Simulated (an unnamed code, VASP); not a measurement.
**Ca2Ge in two plane-wave programs**

Wanted: the spread between two codes on one cell, functional and k mesh. The cell comes out of the VASP series on this material, whose earlier steps may have relaxed, scaled or displaced it; both programs get it as it stands.

Main program and level: unnamed code; plane waves, with VASP 6.6.1 beside it; band structure at LDA, spin-orbit coupling, single point at LDA, spin-orbit coupling and band structure at LDA.

## Step 1: The starting structure

Symmetry: Fm-3m, No. 225, cubic system. Conventional cell: a = 7.187 Å, b = 7.187 Å, c = 7.187 Å, α = 90.00°, β = 90.00°, γ = 90.00°. Nearest to Ca lie 4 Ge at 3.11 Å. Nearest to Ge lie 8 Ca at 3.11 Å. Farther neighbours are not listed.

## Step 2: unnamed code: band structure, LDA, spin-orbit coupling

The unnamed code runs on its fully relativistic PAW (standard-fr) files.

The same path points are solved in both programs, so levels can be compared one by one.

input.yaml reads:

```yaml
crystal:
  lattice:
    - [0.0, 3.593705, 3.593705]
    - [3.593705, 0.0, 3.593705]
    - [3.593705, 3.593705, 0.0]
  atoms:
    - { symbol: Ca, position: [0.75, 0.75, 0.75] }
    - { symbol: Ca, position: [0.25, 0.25, 0.25] }
    - { symbol: Ge, position: [0.0, 0.0, 0.0] }
hamiltonian:
  xc: lda
  pseudopotentials: { kind: paw_fr }
magnetization:
  noncollinear: true
  spin_orbit: true
kpoints:
  mp_grid: { grid: [8, 8, 8] }
  band_path:
    path:
      - [0.0, 0.0, 0.0]
      - [0.16667, 0.0, 0.16667]
      - [0.33333, 0.0, 0.33333]
      - [0.5, 0.0, 0.5]
      - [0.5, 0.08333, 0.58333]
      - [0.5, 0.18333, 0.68333]
      - [0.5, 0.25, 0.75]
      - [0.45, 0.3, 0.75]
      - [0.40833, 0.34167, 0.75]
      - [0.35, 0.35, 0.7]
      - [0.225, 0.225, 0.45]
      - [0.075, 0.075, 0.15]
      - [0.03333, 0.03333, 0.03333]
      - [0.23333, 0.23333, 0.23333]
      - [0.4, 0.4, 0.4]
      - [0.51667, 0.46667, 0.51667]
      - [0.55833, 0.38333, 0.55833]
      - [0.60833, 0.28333, 0.60833]
      - [0.60833, 0.25, 0.64167]
      - [0.55833, 0.25, 0.69167]
      - [0.51667, 0.25, 0.73333]
      - [0.5, 0.3, 0.7]
      - [0.5, 0.38333, 0.61667]
      - [0.5, 0.48333, 0.51667]
      - [0.475, 0.475, 0.55]
      - [0.425, 0.425, 0.65]
      - [0.38333, 0.38333, 0.73333]
      - [0.59167, 0.18333, 0.59167]
      - [0.55, 0.1, 0.55]
      - [0.5, 0.0, 0.5]
    npoints: 1
scf:
  occupations: { method: gaussian, width: 0.02 }
  n_extra_bands: 14
output:
  forces: true
  stress: true
  eigenvalues: true
  write_density: true
  write_potential: true
  elf: true
  volumetric_format: npy
```

Command:

```
$ dft run input.yaml --threads 2 --pin off --max-ram 4608MiB --backend cpu --events-out ev --progress --plain --runs-dir out
```

Numbers of over 12 decimals in the logs are rounded to 6 here.

The program printed:

```text
scf.n_extra_bands = 14 over 34 filled bands (N_el = 34.0): the run solves 48 bands
Engine: dft, x86_64-unknown-linux-gnu
Pseudopotentials: kind: paw_fr
Pseudopotential: Ca, paw_fr, valence charge 10, recommended cutoff 420 eV (normal), Ca.paw#standard-fr
Pseudopotential: Ge, paw_fr, valence charge 14, recommended cutoff 420 eV (normal), Ge.paw#standard-fr
Functional definition: SPW92
  exchange = slater_x
  correlation = pw_c
non-collinear run that drives no moment, with spin-orbit: no starting moment large enough to seed its density (crystal.atoms[].spin), no starting occupations that ask for one, no magnetisation constraint and no magnetic field, so the semilocal B_xc is pinned to zero
Crystal: 3 atoms, lattice volume = 92.823 Å³
Basis set: ecut = 420 eV, 1837 PW (Γ)
Bands: 48, of which v1, the nominal top of the filled ones, is band 34 counted from 1 (33 counted from 0)
Symmetry: 48 space group operations + 48 with time reversal
Magnetic group: BNS 225.117 (UNI 1619), of the structure as read, at distance tolerance 4.5e-5 Å
k-points: 29 of 512
Projection manifold: j_resolved (fully-relativistic pseudo-atomic orbitals)
Non-local potential: Ca, projectors of the file, l = 0: 3, l = 1: 4, l = 2: 4
Non-local potential: Ge, projectors of the file, l = 0: 2, l = 1: 4, l = 2: 6, l = 3: 2
PAW form: soft (Blöchl's): semilocal exchange-correlation on the pseudo side does not see the compensation charge
PAW frozen core: Ca, regenerated for the run's functional, and the local potential with it (the file was generated under x = pbe(κ = 0.804, μ = 0.219515), c = pbe(β = 0.066725))
PAW frozen core: Ge, regenerated for the run's functional, and the local potential with it (the file was generated under x = pbe(κ = 0.804, μ = 0.219515), c = pbe(β = 0.066725))
PAW one-centre angular grid: Ca, 110 points (default); XC on 64 Gauss nodes
PAW one-centre angular grid: Ge, 590 points (default); XC on 64 Gauss nodes
Initial density: superposition of atomic densities (chi_scale 0.1, normalization cell, long waves kept (reshape's long-wave potential 0.00 eV rms))
Initial wavefunctions: pseudopotential atomic-orbital guess
Functional: x = slater, c = lda
SCF iter   1: F=—  HF=-7763.700006 eV  |F-HF|=—  |Δ(HF+E_count)|=         —  Δρ=3.85e-2  dr2=1.70e0  dr2_m=0.00e0 (ungated)  ethr=3.10e-3  |M|=0.00e0 ∫|m|=0.00e0 μB  |m|>n=0.0e0 m-floor=0.0e0 τ_xc=0.0e0  β_m=0.30  ⟨swp⟩=9.3  Hψ=3747  notcnv=0  defer=24
preconditioner: auto → none  [insulator: Δε(μ)=0.489 eV  Ē_g=4.916 eV  σ=0.020 eV  W_gap=1.00  n_scr=14 (ndim 8)  ℏωp=10.9 eV  f_vac=0.000  D(μ)=0.00/eV (n_scr^D=0)  ε∞_Penn≈5.9]
SCF iter   2: F=—  HF=-7763.135733 eV  |F-HF|=—  |Δ(HF+E_count)|=   5.64e-1  Δρ=1.88e-2  dr2=4.02e-1  dr2_m=0.00e0 (ungated)  ethr=3.10e-3  |M|=0.00e0 ∫|m|=0.00e0 μB  |m|>n=0.0e0 m-floor=0.0e0 τ_xc=0.0e0  β_m=0.40  ⟨swp⟩=2.7  Hψ=1207  notcnv=0  defer=236
SCF iter   3: F=—  HF=-7763.016462 eV  |F-HF|=—  |Δ(HF+E_count)|=   1.19e-1  Δρ=7.24e-3  dr2=4.89e-2  dr2_m=0.00e0 (ungated)  ethr=1.18e-3  |M|=0.00e0 ∫|m|=0.00e0 μB  |m|>n=0.0e0 m-floor=0.0e0 τ_xc=0.0e0  β_m=0.48  ⟨swp⟩=3.0  Hψ=1099  notcnv=0  defer=236
SCF iter   4: F=—  HF=-7763.008250 eV  |F-HF|=—  |Δ(HF+E_count)|=   8.21e-3  Δρ=1.59e-3  dr2=9.84e-4  dr2_m=0.00e0 (ungated)  ethr=1.44e-4  |M|=0.00e0 ∫|m|=0.00e0 μB  |m|>n=0.0e0 m-floor=0.0e0 τ_xc=0.0e0  β_m=0.59  ⟨swp⟩=2.3  Hψ=1108  notcnv=0  defer=236
SCF iter   5: F=—  HF=-7763.009202 eV  |F-HF|=—  |Δ(HF+E_count)|=   9.52e-4  Δρ=3.20e-4  dr2=3.62e-5  dr2_m=0.00e0 (ungated)  ethr=2.89e-6  |M|=0.00e0 ∫|m|=0.00e0 μB  |m|>n=0.0e0 m-floor=0.0e0 τ_xc=0.0e0  β_m=0.79  ⟨swp⟩=2.0  Hψ=1095  notcnv=0  defer=236
SCF iter   6: F=—  HF=-7763.009205 eV  |F-HF|=—  |Δ(HF+E_count)|=   2.91e-6  Δρ=3.92e-5  dr2=2.15e-6  dr2_m=0.00e0 (ungated)  ethr=1.07e-7  |M|=0.00e0 ∫|m|=0.00e0 μB  |m|>n=0.0e0 m-floor=0.0e0 τ_xc=0.0e0  β_m=0.66  ⟨swp⟩=2.0  Hψ=1092  notcnv=0  defer=236
SCF iter   7: F=-7763.009204 eV  HF=-7763.009204 eV  |F-HF|=5.98e-8  |Δ(HF+E_count)|=   1.03e-6  Δρ=5.72e-6  dr2=4.27e-8  dr2_m=0.00e0 (ungated)  ethr=2.94e-10  |M|=0.00e0 ∫|m|=0.00e0 μB  |m|>n=0.0e0 m-floor=0.0e0 τ_xc=0.0e0  ⟨swp⟩=14.3  Hψ=5258  notcnv=0
SCF 1 converged in 7 iterations: F = -7763.009204 eV  dr2 = 4.27e-8
  greatest PAW one-centre occupation: 0.998 electrons in one spin orbital (limit 2), on the Ge atom at site 2 (counted from 0), in its partial waves of l = 2
NSCF: frozen V_eff on 30 k-points
SCF converged after 7 iterations
Magnetization: |M| = 0.0000 μB,  M = (+0.0000, +0.0000, +0.0000) μB
Absolute magnetization: 0.0000 μB (∫|m|)
  site 0: m = (+0.0000, +0.0000, +0.0000) μB, |m| = 0.0000 μB  (R = 1.28 Å)
  site 1: m = (+0.0000, +0.0000, +0.0000) μB, |m| = 0.0000 μB  (R = 1.28 Å)
  site 2: m = (+0.0000, +0.0000, +0.0000) μB, |m| = 0.0000 μB  (R = 1.28 Å)
Free energy (F): -7763.009204 eV
Harris-Foulkes:  -7763.009204 eV  (|F-HF|=5.98e-8)
Internal energy: -7763.009204 eV  (E = F + TS)
E sigma→0 (E₀):  -7763.009204 eV
Fermi energy:    5.832137 eV
--- Per-component energies (eV) ---
  E_band       = -476.212159
  E_kinetic    = 665.646955
  E_local      = -4317.186706  (includes V_loc(G=0)·N_el)
  E_nonlocal   = 555.249537
  E_hartree    = 1736.566399
  E_xc         = -344.910365
  E_vxc        = -404.174726  (∫ρ·V_xc dr)
  E_paw        = -3573.933641  (= ΣΔE_a)
  E_vpaw       = -448.880645  (= ΣTr[D̂ρ^β])
  E_aug_tail   = 0.000331  (compensation charges beyond the density's cutoff)
  E_ewald      = -2486.923642
  E_core_change = 2.481928  (= ΣΔE_core)
  E_smearing   = -0.000000  (= −TS)
  E_closure    = 0.000000  (closes the sum)
  Σ components = -7763.009204   (vs F -7763.009204, Δ=0.00e0)
--- Forces (eV/Å), atoms counted from 1 ---
  atom   1  Ca     0.00000000    -0.00000000    -0.00000000
  atom   2  Ca    -0.00000000     0.00000000     0.00000000
  atom   3  Ge     0.00000000    -0.00000000    -0.00000000
  max |Σ_I F_I| component: 2.78e-17 eV/Å
--- Stress (GPa, compression-positive) ---
       -2.618853       0.000000       0.000000
       -0.000000      -2.618853      -0.000000
        0.000000       0.000000      -2.618853
  P = ⅓ Tr σ = -2.6189 GPa (-26.189 kbar)
--- Band table (eV; the first three rows and the last of 29) ---
  k-point 0: bands = [... 30 lower, 5.1826, 5.1826, 5.1826, 5.1826, 6.7107, 6.7107, 7.3565, 7.3565, ... 10 higher]
  k-point 1: bands = [... 30 lower, 5.1582, 5.1582, 5.2295, 5.2295, 7.3336, 7.3336, 7.4005, 7.4005, ... 10 higher]
  k-point 2: bands = [... 30 lower, 5.2644, 5.2644, 5.3451, 5.3451, 7.5438, 7.5438, 7.5459, 7.5459, ... 10 higher]
  k-point 28: bands = [... 30 lower, 4.3311, 4.3311, 5.2299, 5.2299, 6.6685, 6.6685, 8.0579, 8.0579, ... 10 higher]
```

The job ended after 14 s (2 threads of Intel Xeon at 2.60GHz (Ice Lake), shared host; peak memory 0.65 GiB; 27 s of CPU time).

## Step 3: VASP: band structure, LDA, spin-orbit coupling

The same cell, functional (in two slightly different forms), mesh and smearing now go to VASP, with its own data sets and cutoff.

Lines of VASP's logs that name or quote its potential files are left out.

INCAR reads:

```
SYSTEM = Ca2Ge
PREC = Accurate
ENCUT = 410
EDIFF = 1E-06
NELM = 100
ISMEAR = 0
SIGMA = 0.02
LREAL = .FALSE.
ALGO = Normal
GGA = CA
LNONCOLLINEAR = .TRUE.
MAGMOM = 0 0 0 0 0 0 0 0 0
NBANDS = 46
GGA_COMPAT = .FALSE.
LASPH = .TRUE.
LSORBIT = .TRUE.
LORBIT = 11
LWAVE = .FALSE.
LCHARG = .FALSE.
KPAR = 4
ISIF = 2
```

POSCAR reads:

```
Ca2Ge
1.0
    0.0000000000      3.5937050000      3.5937050000
    3.5937050000      0.0000000000      3.5937050000
    3.5937050000      3.5937050000      0.0000000000
Ca Ge
2 1
Direct
    0.7500000000      0.7500000000      0.7500000000
    0.2500000000      0.2500000000      0.2500000000
    0.0000000000      0.0000000000      0.0000000000
```

KPOINTS reads:

```
Automatic mesh
0
Gamma
8 8 8
0 0 0
```

KPOINTS_OPT reads:

```
Line mode
16
Line-mode
Reciprocal
  0.00000000   0.00000000   0.00000000 GAMMA
  0.50000000   0.00000000   0.50000000 X

  0.50000000   0.00000000   0.50000000 X
  0.50000000   0.25000000   0.75000000 W

  0.50000000   0.25000000   0.75000000 W
  0.37500000   0.37500000   0.75000000 K

  0.37500000   0.37500000   0.75000000 K
  0.00000000   0.00000000   0.00000000 GAMMA

  0.00000000   0.00000000   0.00000000 GAMMA
  0.50000000   0.50000000   0.50000000 L

  0.50000000   0.50000000   0.50000000 L
  0.62500000   0.25000000   0.62500000 U

  0.62500000   0.25000000   0.62500000 U
  0.50000000   0.25000000   0.75000000 W

  0.50000000   0.25000000   0.75000000 W
  0.50000000   0.50000000   0.50000000 L

  0.50000000   0.50000000   0.50000000 L
  0.37500000   0.37500000   0.75000000 K

  0.62500000   0.25000000   0.62500000 U
  0.50000000   0.00000000   0.50000000 X
```

Potentials, in the order of the species: Ca_sv and Ge_d (LDA family, release 64).

Command:

```
$ mpirun -np 4 vasp_ncl
```

The program printed:

```text
[banner, memory and clock lines left out]
running    4 mpi-ranks, on    1 nodes
 distrk:  each k-point on    1 cores,    4 groups
 distr:  one band on    1 cores,    1 groups

 POSCAR found type information on POSCAR CaGe
 POSCAR found :  2 types and       3 ions
 LDA part: xc-table for (Slater(with rela. corr.)+CA(PZ))
 , standard interpolation
 POSCAR, INCAR and KPOINTS ok, starting setup
 FFT: planning ... GRIDC
 FFT: planning ... GRID_SOFT
 FFT: planning ... GRID
 WAVECAR not read
 entering main loop
       N       E                     dE             d eps       ncg     rms          rms(c)
DAV:   1     0.365049430030E+03    0.36505E+03   -0.14648E+04  3210   0.202E+03
DAV:   2     0.417681530635E+02   -0.32328E+03   -0.31385E+03  2676   0.702E+02
DAV:   3    -0.592382170383E+01   -0.47692E+02   -0.47121E+02  3130   0.175E+02
DAV:   4    -0.120077412132E+02   -0.60839E+01   -0.60533E+01  4408   0.583E+01
DAV:   5    -0.122484528929E+02   -0.24071E+00   -0.24046E+00  4116   0.109E+01    0.578E+00
DAV:   6    -0.116552511728E+02    0.59320E+00   -0.13707E+00  4072   0.574E+00    0.293E+00
DAV:   7    -0.115493926451E+02    0.10586E+00   -0.45012E-01  3600   0.351E+00    0.792E-01
DAV:   8    -0.115454540659E+02    0.39386E-02   -0.74808E-02  3786   0.372E+00    0.271E-01
DAV:   9    -0.115448576442E+02    0.59642E-03   -0.68073E-03  3866   0.793E-01    0.127E-01
DAV:  10    -0.115448409979E+02    0.16646E-04   -0.18029E-03  3930   0.516E-01    0.802E-02
DAV:  11    -0.115448360241E+02    0.49738E-05   -0.78839E-04  3610   0.260E-01    0.222E-02
DAV:  12    -0.115448145578E+02    0.21466E-04   -0.18219E-04  3616   0.761E-02    0.857E-03
DAV:  13    -0.115448143272E+02    0.23059E-06   -0.92578E-06  3322   0.232E-02
   1 F= -.11544814E+02 E0= -.11544814E+02  d E =-.193595E-14  mag=    -0.0000    -0.0000     0.0000
 Start KPOINTS_OPT (optional k-point list driver)
k-point batch [1-29\160]
       N       E                     dE             ncg
DAV:   1    -0.655518996055E+04   -0.23367E+05     3216
DAV:   2    -0.157592035163E+05   -0.92040E+04     2684
DAV:   3    -0.171048684131E+05   -0.13457E+04     3324
DAV:   4    -0.172598114242E+05   -0.15494E+03     4344
DAV:   5    -0.172674233904E+05   -0.76120E+01     4114
DAV:   6    -0.172678966747E+05   -0.47328E+00     4520
DAV:   7    -0.172679029846E+05   -0.63100E-02     3822
DAV:   8    -0.172679033872E+05   -0.40260E-03     4280
DAV:   9    -0.172679034050E+05   -0.17790E-04     3132
DAV:  10    -0.172679034063E+05   -0.12411E-05     2656
DAV:  11    -0.172679034065E+05   -0.18877E-06     1904
[...]
k-point batch [146-160\160]
       N       E                     dE             ncg
DAV:   1     0.742433800805E+04   -0.15922E+05     1684
DAV:   2     0.266749403791E+04   -0.47568E+04     1404
DAV:   3     0.198058315850E+04   -0.68691E+03     1676
DAV:   4     0.189535864918E+04   -0.85225E+02     2280
DAV:   5     0.189084026716E+04   -0.45184E+01     2182
DAV:   6     0.189056357447E+04   -0.27669E+00     2360
DAV:   7     0.189055978470E+04   -0.37898E-02     1918
DAV:   8     0.189055953134E+04   -0.25336E-03     2192
DAV:   9     0.189055951900E+04   -0.12336E-04     1722
DAV:  10     0.189055951821E+04   -0.79191E-06     1456
```

Parts of OUTCAR (step 3):

```text
ion  position               nearest neighbor table
   1  0.750  0.750  0.750-
   2  0.250  0.250  0.250-
   3  0.000  0.000  0.000-

  LATTYP: Found a face centered cubic cell.
 ALAT       =     7.1874100000

 Subroutine GETGRP returns: Found 48 space group operations
 (whereof 48 operations were pure point group operations)

The static configuration has the point symmetry O_h .

 Found     29 irreducible k-points:

   k-points           NKPTS =     29   k-points in BZ     NKDIM =     29   number of bands    NBANDS=     46

   dimension x,y,z NGX =    36 NGY =   36 NGZ =   36
   dimension x,y,z NGXF=    72 NGYF=   72 NGZF=   72

   ENCUT  =  410.0 eV  30.13 Ry    5.49 a.u.   8.39  8.39  8.39*2*pi/ulx,y,z

   NELECT =      34.0000    total number of electrons

 k-points in reciprocal lattice and weights: Automatic mesh
   0.00000000  0.00000000  0.00000000       0.002
   0.12500000  0.00000000  0.00000000       0.016
   0.25000000  0.00000000  0.00000000       0.016
   0.37500000  0.00000000  0.00000000       0.016
   0.50000000  0.00000000  0.00000000       0.008
   0.12500000  0.12500000  0.00000000       0.012
   0.25000000  0.12500000  0.00000000       0.047
   0.37500000  0.12500000  0.00000000       0.047
   0.50000000  0.12500000  0.00000000       0.047
[...]
-0.37500000  0.50000000  0.12500000       0.023
  -0.25000000  0.50000000  0.25000000       0.012

 average (electrostatic) potential at core
       1 -47.1872       2 -47.1872       3 -75.9762

 E-fermi :   2.1342

 k-point     1 :       0.0000    0.0000    0.0000
  band No.  band energies     occupation
    ...
     30       1.5279      1.00000
     31       1.6364      1.00000
     32       1.6364      1.00000
     33       1.6364      1.00000
     34       1.6364      1.00000
     35       3.1857      0.00000
     36       3.1857      0.00000
     37       3.8116      0.00000
     38       3.8116      0.00000
     39       3.8116      0.00000
    ...

 k-point     2 :       0.1250    0.0000    0.0000
  band No.  band energies     occupation
    ...
     30       1.1733      1.00000
     31       1.6134      1.00000
     32       1.6134      1.00000
     33       1.6838      1.00000
     34       1.6838      1.00000
     35       3.8060      0.00000
     36       3.8060      0.00000
     37       3.8561      0.00000
     38       3.8561      0.00000
     39       3.8567      0.00000
    ...

 k-point     3 :       0.2500    0.0000    0.0000
  band No.  band energies     occupation
    ...
     30       0.5917      1.00000
     31       1.7209      1.00000
     32       1.7209      1.00000
     33       1.8008      1.00000
     34       1.8008      1.00000
     35       4.0005      0.00000
     36       4.0005      0.00000
     37       4.0028      0.00000
     38       4.0028      0.00000
     39       4.7039      0.00000
    ...

  Total       -1.5387175     -1.5387175     -1.5387175      0.0000000      0.0000000     -0.0000000
  in kB      -26.5590293    -26.5590293    -26.5590293      0.0000000      0.0000000     -0.0000000
  external PRESSURE =     -26.5590293 kB  Pullay stress =       0.0000000 kB

  energy-cutoff  :      410.00
  volume of cell :       92.82
      direct lattice vectors                 reciprocal lattice vectors
     0.000000000  3.593705000  3.593705000    -0.139132177  0.139132177  0.139132177
     3.593705000  0.000000000  3.593705000     0.139132177 -0.139132177  0.139132177
     3.593705000  3.593705000  0.000000000     0.139132177  0.139132177 -0.139132177

 POSITION                                       TOTAL-FORCE (eV/Angst)
 -----------------------------------------------------------------------------------
      5.39056      5.39056      5.39056        -0.000000      0.000000      0.000000
      1.79685      1.79685      1.79685         0.000000     -0.000000     -0.000000
      0.00000      0.00000      0.00000        -0.000000      0.000000      0.000000
 -----------------------------------------------------------------------------------
    total drift:                                0.000000      0.000000      0.000000

  FREE ENERGIE OF THE ION-ELECTRON SYSTEM (eV)
  ---------------------------------------------------
  free  energy   TOTEN  =       -11.5448143272 eV

  energy  without entropy=      -11.5448143272  energy(sigma->0) =      -11.54481433

 Spin-Orbit-Coupling matrix elements
 Ion:    1  E_soc:     -0.0063032
 Ion:    2  E_soc:     -0.0063032
 Ion:    3  E_soc:     -0.0198000

 total charge
# of ion       s       p       d       tot
------------------------------------------
    1        2.061   5.838   0.230   8.130
    2        2.061   5.838   0.230   8.130
    3        1.134   1.284   9.952  12.370
--------------------------------------------------
tot          5.257  12.961  10.412  28.630

 magnetization (x)
# of ion       s       p       d       tot
------------------------------------------
    1        0.000   0.000   0.000   0.000
    2        0.000   0.000   0.000   0.000
    3        0.000   0.000   0.000   0.000
--------------------------------------------------
tot          0.000   0.000   0.000   0.000

 magnetization (y)
# of ion       s       p       d       tot
------------------------------------------
    1        0.000   0.000   0.000   0.000
    2        0.000   0.000   0.000   0.000
    3        0.000   0.000   0.000   0.000
--------------------------------------------------
tot          0.000   0.000   0.000   0.000

 magnetization (z)
# of ion       s       p       d       tot
------------------------------------------
    1        0.000   0.000   0.000   0.000
    2        0.000   0.000   0.000   0.000
    3        0.000  -0.000   0.000  -0.000
--------------------------------------------------
tot          0.000   0.000   0.000   0.000

[... 3 further parts left out ...]
```

The run ends at a pressure of -2.66 GPa.

(Continued in part 2 of 2.)

[Lines on the potential files, build, host, timing and source positions are cut from VASP's logs without a mark.]

[Logs are printed without paths, hosts, clocks, repeated set-up lines and the standing remarks that a program may print on its own settings, such as how far it seeks lower states.]

[Hosts, paths, dates, database ids (printed as entryN), source tags and the programs' standing remarks are cut or masked in the printed files.]
